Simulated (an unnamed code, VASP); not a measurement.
# TiO2 in two plane-wave programs

Wanted: the spread between two codes on one cell, functional and k mesh. The cell is taken from a series of runs on this material, whose earlier steps may have relaxed, scaled, displaced or heated it; both programs get it as it stands.

Calculated with the unnamed code; plane waves, with VASP 6.6.1 beside it; PBEsol, PBE and PBE, spin-orbit coupling.

**1. Set-up**

The cell holds 3 atoms: 1 Ti and 2 O. Cell: a = 2.989 Å, b = 2.989 Å, c = 16.930 Å, α = 90.0°, β = 90.0°, γ = 60.0°. Vacuum lies along c.

**2. The unnamed code: single point, PBEsol**

The unnamed code runs on its default PAW (the set named soft_2) files.

With cell and atoms fixed, the geometry can't cause a difference; cores, projectors, grids and the points listed under the comparison can.

Input file input.yaml:

```yaml
crystal:
  lattice:
    - [2.9892020746, -6.66518e-05, 0.0]
    - [1.4946573733, 2.5886924081, 0.0]
    - [0.0, 0.0, 16.93]
  atoms:
    - { symbol: Ti, position: [-0.0003509873, -0.0003509873, 0.500001975] }
    - { symbol: O, position: [0.3329245625, 0.3329245625, 0.5570009524] }
    - { symbol: O, position: [0.6662518248, 0.6662518248, 0.4429990476] }
kpoints:
  mp_grid: { grid: [10, 10, 1] }
scf:
  occupations: { method: fixed }
hamiltonian:
  xc: pbesol
  pseudopotentials: { kind: paw }
output:
  optics:
    e_range: [0, 12]
    de: 0.05
    sigma: 0.1
    nscf_kmesh: { grid: [18, 18, 1] }
    bands: { spectra_wanted_up_to: 12 }
```

Launch:

```
$ dft run input.yaml --threads 4 --pin off --max-ram 8192MiB --backend cpu --events-out ev --progress --plain --runs-dir out
```

Numbers of over 12 decimals in the logs are rounded to 6 here.

The program printed:

```text
Engine: dft, x86_64-unknown-linux-gnu
Pseudopotentials: kind: paw
Pseudopotential: Ti, paw, valence charge 12, recommended cutoff 420 eV (normal), Ti.paw
Pseudopotential: O, paw, valence charge 6, recommended cutoff 420 eV (normal), O.paw
Functional definition: PBEsol
  exchange = pbesol_x
  correlation = pbesol_c
Crystal: 3 atoms, lattice volume = 131.008 Å³
Basis set: ecut = 420 eV, 2481 PW (Γ)
Bands: 16, of which v1, the nominal top of the filled ones, is band 12 counted from 1 (11 counted from 0)
Symmetry: 2 space group operations
Space group: Cm (ITA 8), of the structure as read, at distance tolerance 5.1e-5 Å
k-points: 31 of 100 (time reversal used)
Non-local potential: Ti, projectors of the file, l = 0: 3, l = 1: 2, l = 2: 3, l = 3: 1
Non-local potential: O, projectors of the file, l = 0: 2, l = 1: 2, l = 2: 1
PAW form: soft (Blöchl's): semilocal exchange-correlation on the pseudo side does not see the compensation charge
PAW frozen core: Ti, regenerated for the run's functional, and the local potential with it (the file was generated under x = pbe(κ = 0.804, μ = 0.219515), c = pbe(β = 0.066725))
PAW frozen core: O, regenerated for the run's functional, and the local potential with it (the file was generated under x = pbe(κ = 0.804, μ = 0.219515), c = pbe(β = 0.066725))
PAW one-centre angular grid: Ti, 590 points (default); XC on 64 Gauss nodes
PAW one-centre angular grid: O, 110 points (default); XC on 64 Gauss nodes
Initial density: superposition of atomic densities (neutral atoms: chi_scale 0, normalization atom), corrected by the library's trained network
Initial wavefunctions: pseudopotential atomic-orbital guess
Functional: x = pbesol(κ = 0.804, μ = 0.123457), c = pbesol(β = 0.046)
SCF iter   1: F=—  HF=-3599.416296 eV  |F-HF|=—  |Δ(HF+E_count)|=         —  Δρ=9.54e-3  dr2=1.04e-1  ethr=1.77e-3  ⟨swp⟩=4.7  Hψ=2542  notcnv=0  defer=36
preconditioner: auto → none  [insulator: Δε(μ)=2.516 eV  Ē_g=9.823 eV  n_scr=10 (ndim 8)  ℏωp=13.0 eV  f_vac=0.723  ε∞_Penn≈2.7]
SCF iter   2: F=—  HF=-3599.438096 eV  |F-HF|=—  |Δ(HF+E_count)|=   2.18e-2  Δρ=1.29e-2  dr2=2.33e-1  ethr=4.34e-4  ⟨swp⟩=3.0  Hψ=1154  notcnv=0  defer=57  recentre
SCF iter   3: F=—  HF=-3599.396693 eV  |F-HF|=—  |Δ(HF+E_count)|=   4.14e-2  Δρ=2.39e-3  dr2=4.86e-3  ethr=4.34e-4  ⟨swp⟩=2.0  Hψ=793  notcnv=0  defer=41
SCF iter   4: F=—  HF=-3599.395934 eV  |F-HF|=—  |Δ(HF+E_count)|=   7.60e-4  Δρ=4.56e-4  dr2=1.15e-4  ethr=2.03e-5  ⟨swp⟩=3.9  Hψ=1202  notcnv=0  defer=62
SCF iter   5: F=—  HF=-3599.396023 eV  |F-HF|=—  |Δ(HF+E_count)|=   8.96e-5  Δρ=1.99e-4  dr2=3.92e-5  ethr=4.80e-7  ⟨swp⟩=2.0  Hψ=927  notcnv=0  defer=62
SCF iter   6: F=—  HF=-3599.396037 eV  |F-HF|=—  |Δ(HF+E_count)|=   1.35e-5  Δρ=4.72e-5  dr2=2.41e-6  ethr=1.63e-7  ⟨swp⟩=2.4  Hψ=790  notcnv=0  defer=61
SCF iter   7: F=—  HF=-3599.396042 eV  |F-HF|=—  |Δ(HF+E_count)|=   4.71e-6  Δρ=5.62e-5  dr2=7.67e-6  ethr=1.00e-8  ⟨swp⟩=2.6  Hψ=965  notcnv=0  defer=37
SCF iter   8: F=—  HF=-3599.396041 eV  |F-HF|=—  |Δ(HF+E_count)|=   1.00e-6  Δρ=4.49e-6  dr2=4.04e-8  ethr=1.00e-8  ⟨swp⟩=2.1  Hψ=657  notcnv=0  defer=37
SCF iter   9: F=—  HF=-3599.396041 eV  |F-HF|=—  |Δ(HF+E_count)|=   3.39e-9  Δρ=7.48e-7  dr2=6.26e-10  ethr=1.68e-10  ⟨swp⟩=2.0  Hψ=740  notcnv=0  defer=37
SCF iter  10: F=—  HF=-3599.396041 eV  |F-HF|=—  |Δ(HF+E_count)|=  1.90e-10  Δρ=1.62e-7  dr2=8.43e-11  ethr=2.61e-12  ⟨swp⟩=2.8  Hψ=991  notcnv=0  defer=37
SCF iter  11: F=-3599.396041 eV  HF=-3599.396041 eV  |F-HF|=4.55e-12  |Δ(HF+E_count)|=  1.14e-11  Δρ=7.37e-8  dr2=6.00e-12  ethr=1.00e-12  ⟨swp⟩=5.8  Hψ=2018  notcnv=0
SCF 1 converged in 11 iterations: F = -3599.396041 eV  dr2 = 6.00e-12
  greatest PAW one-centre occupation: 0.999 electrons in one spin orbital (limit 2), on the Ti atom at site 0 (counted from 0), in its partial waves of l = 0
NSCF: frozen V_eff on 91 k-points
NSCF: frozen V_eff on 1 k-points
[...]
output.optics: what the bands over the 26 summed would add to eps1, eps2 and the energy-loss function is held between a lower and an upper bound (16 Lanczos steps). eps1, eps2 and their loss function (loss_summed_bands) are given on every row as the summed bands alone make them. Along an axis, on a row where the two bounds hold the loss function to about 1 % of the greater of itself and 0.5 % of |1/eps|, its cell (loss_completed) is given, with the completed eps1 and eps2 that it is formed of (a cell that is left empty reads nan in the table and null in the record). The two bounds hold it so along every axis on all 241 rows up to 12.000 eV. [rest of the remark cut]
SCF converged after 11 iterations
Free energy (F): -3599.396041 eV
Harris-Foulkes:  -3599.396041 eV  (|F-HF|=4.55e-12)
Internal energy: -3599.396041 eV  (E = F + TS)
E sigma→0 (E₀):  -3599.396041 eV
Fermi energy:    -4.367702 eV
--- Per-component energies (eV) ---
  E_band       = -502.126697
  E_kinetic    = 620.284522
  E_local      = -14595.432712  (includes V_loc(G=0)·N_el)
  E_nonlocal   = 100.172372
  E_hartree    = 6959.568348
  E_xc         = -243.017032
  E_vxc        = -309.239935  (∫ρ·V_xc dr)
  E_paw        = -1324.008002  (= ΣΔE_a)
  E_vpaw       = -237.052742  (= ΣTr[D̂ρ^β])
  E_aug_tail   = 0.005106  (compensation charges beyond the density's cutoff)
  E_ewald      = 4882.821397
  E_core_change = 0.209960  (= ΣΔE_core)
  E_smearing   = -0.000000  (= −TS)
  E_closure    = -0.000000  (closes the sum)
  Σ components = -3599.396041   (vs F -3599.396041, Δ=0.00e0)
--- Band table (eV; the first three rows and the last of 31) ---
  k-point 0: bands = [... 8 lower, -8.0008, -5.0108, -4.5366, -4.5366, -1.6715, -1.6714, 0.0600, 2.5743]
  k-point 1: bands = [... 8 lower, -7.8932, -5.0651, -4.7770, -4.7556, -1.5353, -1.4359, 0.0225, 2.2314]
  k-point 2: bands = [... 8 lower, -7.5363, -6.0367, -5.1803, -4.4561, -1.3436, -0.9905, -0.1123, 1.7221]
  k-point 30: bands = [... 8 lower, -6.9363, -6.0593, -5.5723, -5.0109, -1.4186, -0.6192, -0.5504, 2.0199]
```

The job ended after 17 s (4 threads of Intel Xeon Platinum 8488C (Sapphire Rapids), shared host; peak memory 0.95 GiB).

**3. VASP: single point, PBEsol**

The same cell, functional and mesh now go to VASP, with its own data sets.

Lines of VASP's logs that name or quote its potential files are left out.

Input file INCAR:

```
SYSTEM = TiO2
PREC = Accurate
ENCUT = 520
EDIFF = 1E-06
NELM = 120
ISMEAR = 0
SIGMA = 0.01
LREAL = .FALSE.
ALGO = Normal
GGA = PS
NBANDS = 18
LASPH = .TRUE.
LORBIT = 11
LWAVE = .FALSE.
LCHARG = .FALSE.
ISIF = 2
GGA_COMPAT = .FALSE.
EFERMI = MIDGAP
KPAR = 2
```

Input file POSCAR:

```
TiO2
1.0
    2.9892020746     -0.0000666518      0.0000000000
    1.4946573733      2.5886924081      0.0000000000
    0.0000000000      0.0000000000     16.9300000000
Ti O
1 2
Direct
    0.9996490127      0.9996490127      0.5000019750
    0.3329245625      0.3329245625      0.5570009524
    0.6662518248      0.6662518248      0.4429990476
```

Input file KPOINTS:

```
Automatic mesh
0
Gamma
10 10 1
0 0 0
```

PAW data sets: Ti_sv and O (PBE family, release 64).

Launch:

```
$ mpirun -np 2 vasp_std
```

The program printed:

```text
[banner, memory and clock lines left out]
running    2 mpi-ranks, on    1 nodes
 distrk:  each k-point on    1 cores,    2 groups
 distr:  one band on    1 cores,    1 groups

 POSCAR found type information on POSCAR TiO
 POSCAR found :  2 types and       3 ions
|                                                                             |
|               ----> ADVICE to this user running VASP <----                  |
|                                                                             |
|     You enforced a specific xc type in the INCAR file but a different       |
|     [... a line on the potential file left out ...]
|     I HOPE YOU KNOW WHAT YOU ARE DOING!                                     |
|                                                                             |

 LDA part: xc-table for (Slater+PW92), standard interpolation
 POSCAR, INCAR and KPOINTS ok, starting setup
 FFT: planning ... GRIDC
 FFT: planning ... GRID_SOFT
 FFT: planning ... GRID
 WAVECAR not read
 entering main loop
       N       E                     dE             d eps       ncg     rms          rms(c)
DAV:   1     0.241443829661E+03    0.24144E+03   -0.12474E+04  1292   0.116E+03
DAV:   2    -0.142882134617E+01   -0.24287E+03   -0.23587E+03  1496   0.329E+02
DAV:   3    -0.342284467903E+02   -0.32800E+02   -0.32040E+02  1694   0.123E+02
DAV:   4    -0.355098445891E+02   -0.12814E+01   -0.12798E+01  1570   0.221E+01
DAV:   5    -0.355739461774E+02   -0.64102E-01   -0.64086E-01  1640   0.393E+00    0.218E+01
DAV:   6    -0.284183908012E+02    0.71556E+01   -0.47773E+01  1474   0.793E+01    0.961E+00
DAV:   7    -0.278873890261E+02    0.53100E+00   -0.12619E+01  1454   0.325E+01    0.707E+00
DAV:   8    -0.280645465293E+02   -0.17716E+00   -0.51669E+00  1248   0.264E+01    0.644E+00
DAV:   9    -0.276523082547E+02    0.41224E+00   -0.18804E+00  1202   0.136E+01    0.145E+00
DAV:  10    -0.276511351056E+02    0.11731E-02   -0.39270E-02  1348   0.177E+00    0.115E+00
DAV:  11    -0.276451498826E+02    0.59852E-02   -0.44820E-02  1450   0.185E+00    0.657E-01
DAV:  12    -0.276387867300E+02    0.63632E-02   -0.45216E-02  1692   0.180E+00    0.197E-01
DAV:  13    -0.276388585392E+02   -0.71809E-04   -0.43031E-03  1206   0.800E-01    0.797E-02
DAV:  14    -0.276388982692E+02   -0.39730E-04   -0.16279E-03  1340   0.279E-01    0.902E-02
DAV:  15    -0.276388527187E+02    0.45550E-04   -0.52937E-04  1534   0.164E-01    0.663E-02
DAV:  16    -0.276389083032E+02   -0.55584E-04   -0.49765E-04  1352   0.206E-01    0.467E-02
DAV:  17    -0.276389072623E+02    0.10409E-05   -0.12852E-04  1378   0.732E-02    0.276E-02
DAV:  18    -0.276390452968E+02   -0.13803E-03   -0.10384E-04  1276   0.120E-01    0.216E-02
DAV:  19    -0.276391434490E+02   -0.98152E-04   -0.19828E-05  1412   0.387E-02    0.893E-03
DAV:  20    -0.276391893670E+02   -0.45918E-04   -0.32037E-06  1388   0.107E-02    0.870E-03
DAV:  21    -0.276392130591E+02   -0.23692E-04   -0.65771E-06  1226   0.257E-02    0.299E-03
DAV:  22    -0.276392191141E+02   -0.60551E-05   -0.43493E-07  1074   0.534E-03    0.210E-03
DAV:  23    -0.276392221018E+02   -0.29877E-05   -0.48532E-07  1018   0.537E-03    0.622E-04
DAV:  24    -0.276392225745E+02   -0.47264E-06   -0.49076E-08   922   0.201E-03
   1 F= -.27639223E+02 E0= -.27639223E+02  d E =0.000000E+00
```

OUTCAR, selected parts (step 3):

```text
ion  position               nearest neighbor table
   1  1.000  1.000  0.500-   2 1.98   3 1.98   3 1.98   2 1.98   2 1.98   3 1.98
   2  0.333  0.333  0.557-   1 1.98   1 1.98   1 1.98
   3  0.666  0.666  0.443-   1 1.98   1 1.98   1 1.98

  LATTYP: Found a hexagonal cell.
 ALAT       =     2.9892020754
 C/A-ratio  =     5.6637188029

 Subroutine GETGRP returns: Found  2 space group operations
 (whereof  2 operations were pure point group operations)

The static configuration has the point symmetry C_1h.

 Found     31 irreducible k-points:

   k-points           NKPTS =     31   k-points in BZ     NKDIM =     31   number of bands    NBANDS=     18

   dimension x,y,z NGX =    24 NGY =   24 NGZ =  126
   dimension x,y,z NGXF=    48 NGYF=   48 NGZF=  252

   ENCUT  =  520.0 eV  38.22 Ry    6.18 a.u.   5.56  5.56 31.48*2*pi/ulx,y,z

   NELECT =      24.0000    total number of electrons

 k-points in reciprocal lattice and weights: Automatic mesh
   0.00000000  0.00000000  0.00000000       0.010
   0.10000000  0.00000000  0.00000000       0.040
   0.10000000  0.10000000  0.00000000       0.020
   0.20000000  0.00000000  0.00000000       0.040
   0.20000000  0.20000000  0.00000000       0.020
   0.30000000  0.00000000  0.00000000       0.040
   0.30000000  0.30000000  0.00000000       0.020
   0.40000000 -0.00000000  0.00000000       0.040
   0.40000000  0.40000000  0.00000000       0.020
[...]
-0.40000000  0.30000000  0.00000000       0.040
  -0.30000000  0.30000000  0.00000000       0.020

 average (electrostatic) potential at core
       1 -85.5390       2 -78.8044       3 -78.8041

 E-fermi :  -4.0602

 k-point     1 :       0.0000    0.0000    0.0000
  band No.  band energies     occupation
    ...
      8      -9.0358      2.00000
      9      -9.0358      2.00000
     10      -6.0436      2.00000
     11      -5.5689      2.00000
     12      -5.5689      2.00000
     13      -2.7252      0.00000
     14      -2.7252      0.00000
     15      -0.9908      0.00000
     16       1.5187      0.00000
     17       1.5188      0.00000
    ...

 k-point     2 :       0.1000    0.0000    0.0000
  band No.  band energies     occupation
    ...
      8      -8.9320      2.00000
      9      -8.9138      2.00000
     10      -6.0983      2.00000
     11      -5.8090      2.00000
     12      -5.7884      2.00000
     13      -2.5877      0.00000
     14      -2.4888      0.00000
     15      -1.0290      0.00000
     16       1.1782      0.00000
     17       1.4563      0.00000
    ...

 k-point     3 :       0.1000    0.1000    0.0000
  band No.  band energies     occupation
    ...
      8      -8.9321      2.00000
      9      -8.9138      2.00000
     10      -6.0983      2.00000
     11      -5.8090      2.00000
     12      -5.7884      2.00000
     13      -2.5877      0.00000
     14      -2.4888      0.00000
     15      -1.0290      0.00000
     16       1.1781      0.00000
     17       1.4564      0.00000
    ...

  Total       -1.2886871     -1.2886748     -0.6177681     -0.0000107     -0.0002040     -0.0003534
  in kB      -15.7601302    -15.7599791     -7.5550580     -0.0001309     -0.0024952     -0.0043219
  external PRESSURE =     -13.0250558 kB  Pullay stress =       0.0000000 kB

  energy-cutoff  :      520.00
  volume of cell :      131.01
      direct lattice vectors                 reciprocal lattice vectors
     2.989202075 -0.000066652  0.000000000     0.334533130 -0.193152500  0.000000000
     1.494657373  2.588692408  0.000000000     0.000008613  0.386290439  0.000000000
     0.000000000  0.000000000 16.930000000     0.000000000  0.000000000  0.059066745

 POSITION                                       TOTAL-FORCE (eV/Angst)
 -----------------------------------------------------------------------------------
      4.48229      2.58772      8.46503        -0.000266     -0.000154     -0.000879
      1.49279      0.86182      9.43003        -0.000050     -0.000029     -0.291481
      2.98738      1.72468      7.49997         0.000317      0.000183      0.292359
 -----------------------------------------------------------------------------------
    total drift:                                0.000154      0.000089      0.000005

  FREE ENERGIE OF THE ION-ELECTRON SYSTEM (eV)
  ---------------------------------------------------
  free  energy   TOTEN  =       -27.6392225745 eV

  energy  without entropy=      -27.6392225745  energy(sigma->0) =      -27.63922257

 total charge
# of ion       s       p       d       tot
------------------------------------------
    1        2.216   6.295   1.764  10.274
    2        1.572   3.442   0.000   5.014
    3        1.572   3.442   0.000   5.014
--------------------------------------------------
tot          5.360  13.178   1.764  20.302

[... 3 further parts left out ...]
```

This run has no spin polarisation, so a moment on Ti, if there is one, isn't seen. The PAW data sets were made with PBE, which is usual practice but a small mismatch for other functionals.

**4. Side by side**

Known differences besides the potentials themselves: fixed occupations in the unnamed code, narrow Gaussian smearing in VASP; the cutoff is 420 eV in the unnamed code and 520 eV in VASP; the unnamed code makes its cores anew for this functional, VASP keeps those of its PBE data sets. Total energies have different zeros and are not compared.

The two programs side by side:

```
              quantity  unnamed  VASP  difference
gap on the k mesh (eV)   2.696  2.670      +0.026
```

A gap on the mesh is an upper bound, since the band edges may lie between its points. Where the cell holds vacuum, a pressure given here is an average over it and none of the material.

**5. VASP: single point, PBE**

With cell and atoms fixed, the geometry can't cause a difference; cores, projectors, grids and the points listed under the comparison can.

INCAR, as its differences from that of step 3:

```diff
@@ -9,3 +9,3 @@
 ALGO = Normal
-GGA = PS
+GGA = PE
 NBANDS = 18
```

POSCAR is that of step 3.

KPOINTS is that of step 3.

Launch:

```
$ mpirun -np 2 vasp_std
```

The program printed:

```text
[banner, memory and clock lines left out]
running    2 mpi-ranks, on    1 nodes
[...]
LDA part: xc-table for (Slater+PW92), standard interpolation
 POSCAR, INCAR and KPOINTS ok, starting setup
[...]
entering main loop
       N       E                     dE             d eps       ncg     rms          rms(c)
DAV:   1     0.243378005000E+03    0.24338E+03   -0.12490E+04  1292   0.116E+03
DAV:   2    -0.614435386097E+00   -0.24399E+03   -0.23683E+03  1508   0.329E+02
DAV:   3    -0.335425597511E+02   -0.32928E+02   -0.32161E+02  1690   0.123E+02
DAV:   4    -0.348269511431E+02   -0.12844E+01   -0.12829E+01  1580   0.221E+01
[...]
DAV:  22    -0.264966353742E+02   -0.41610E-05   -0.21469E-07  1056   0.343E-03    0.611E-04
DAV:  23    -0.264966369329E+02   -0.15587E-05   -0.57184E-08   922   0.167E-03    0.312E-04
DAV:  24    -0.264966373911E+02   -0.45818E-06   -0.18207E-08   860   0.894E-04
   1 F= -.26496637E+02 E0= -.26496637E+02  d E =0.000000E+00
```

OUTCAR, selected parts (step 5):

```text
  Total        0.1953351      0.1953578      0.0622358     -0.0000196     -0.0002078     -0.0003599
  in kB        2.3888710      2.3891479      0.7611188     -0.0002398     -0.0025412     -0.0044018
  external PRESSURE =       1.8463792 kB  Pullay stress =       0.0000000 kB

 POSITION                                       TOTAL-FORCE (eV/Angst)
 -----------------------------------------------------------------------------------
      4.48229      2.58772      8.46503        -0.000381     -0.000220     -0.000891
      1.49279      0.86182      9.43003         0.000003      0.000002      0.058369
      2.98738      1.72468      7.49997         0.000378      0.000218     -0.057478
 -----------------------------------------------------------------------------------
    total drift:                                0.000153      0.000088     -0.000016

  FREE ENERGIE OF THE ION-ELECTRON SYSTEM (eV)
  ---------------------------------------------------
  free  energy   TOTEN  =       -26.4966373911 eV

  energy  without entropy=      -26.4966373911  energy(sigma->0) =      -26.49663739

[... 2 parts as in an earlier step ...]

[... 1 further part left out ...]
[key lines of the parts left out:]
E-fermi :  -3.9882
```

**6. The unnamed code: single point, PBE**

The same cell, functional and mesh now go to the unnamed code, which takes its cutoff from its data sets.

The cell is taken from a series of runs on this material, whose earlier steps may have relaxed, scaled, displaced or heated it; both programs get it as it stands.

input.yaml, as its differences from that of step 2:

```diff
@@ -14,3 +14,3 @@
 hamiltonian:
-  xc: pbesol
+  xc: pbe
   pseudopotentials: { kind: paw }
@@ -22,2 +22,3 @@
     nscf_kmesh: { grid: [18, 18, 1] }
+    kdotp_interpolation: "off"
     bands: { spectra_wanted_up_to: 12 }
```

Launch:

```
$ dft run input.yaml --threads 4 --pin off --max-ram 8192MiB --backend cpu --events-out ev --progress --plain --runs-dir out
```

The program printed:

```text
[...]
Crystal: 3 atoms, lattice volume = 131.008 Å³
Basis set: ecut = 420 eV, 2481 PW (Γ)
Bands: 16, of which v1, the nominal top of the filled ones, is band 12 counted from 1 (11 counted from 0)
Symmetry: 2 space group operations
[...]
k-points: 31 of 100 (time reversal used)
[...]
Fermi energy:    -4.307969 eV
[...]
--- Band table (eV; the first three rows and the last of 31) ---
  k-point 0: bands = [... 8 lower, -7.9149, -4.9425, -4.4783, -4.4783, -1.5876, -1.5876, 0.1183, 2.5946]
  k-point 1: bands = [... 8 lower, -7.7941, -4.9962, -4.7129, -4.6927, -1.4538, -1.3569, 0.0787, 2.2572]
  k-point 2: bands = [... 8 lower, -7.4398, -5.9538, -5.1106, -4.3959, -1.2620, -0.9186, -0.0582, 1.7531]
  k-point 30: bands = [... 8 lower, -6.8405, -5.9812, -5.5020, -4.9420, -1.3409, -0.5539, -0.4836, 2.0290]
[key lines of the parts left out:]
SCF converged after 11 iterations
Free energy (F): -3638.318366 eV
```

It took 11 s on 4 threads of Intel Xeon Platinum 8488C (Sapphire Rapids), shared host; peak memory 0.76 GiB.

**7. Differences**

Both answers:

```csv
quantity,unnamed code,VASP,difference
gap on the k mesh (eV),2.720,2.695,+0.026
```

A gap on the mesh is an upper bound, since the band edges may lie between its points. Where the cell holds vacuum, a pressure given here is an average over it and none of the material.

(Part 1 of 2 ends here.)

[Lines on the potential files, build, host, timing and source positions are cut from VASP's logs without a mark.]

[Logs are printed without paths, hosts, clocks, repeated set-up lines and the standing remarks that a program may print on its own settings, such as how far it seeks lower states.]

[Hosts, paths, dates, database ids (printed as entryN), source tags and the programs' standing remarks are cut or masked in the printed files.]

[VASP runs that did not converge can be left out without a line of their own.]
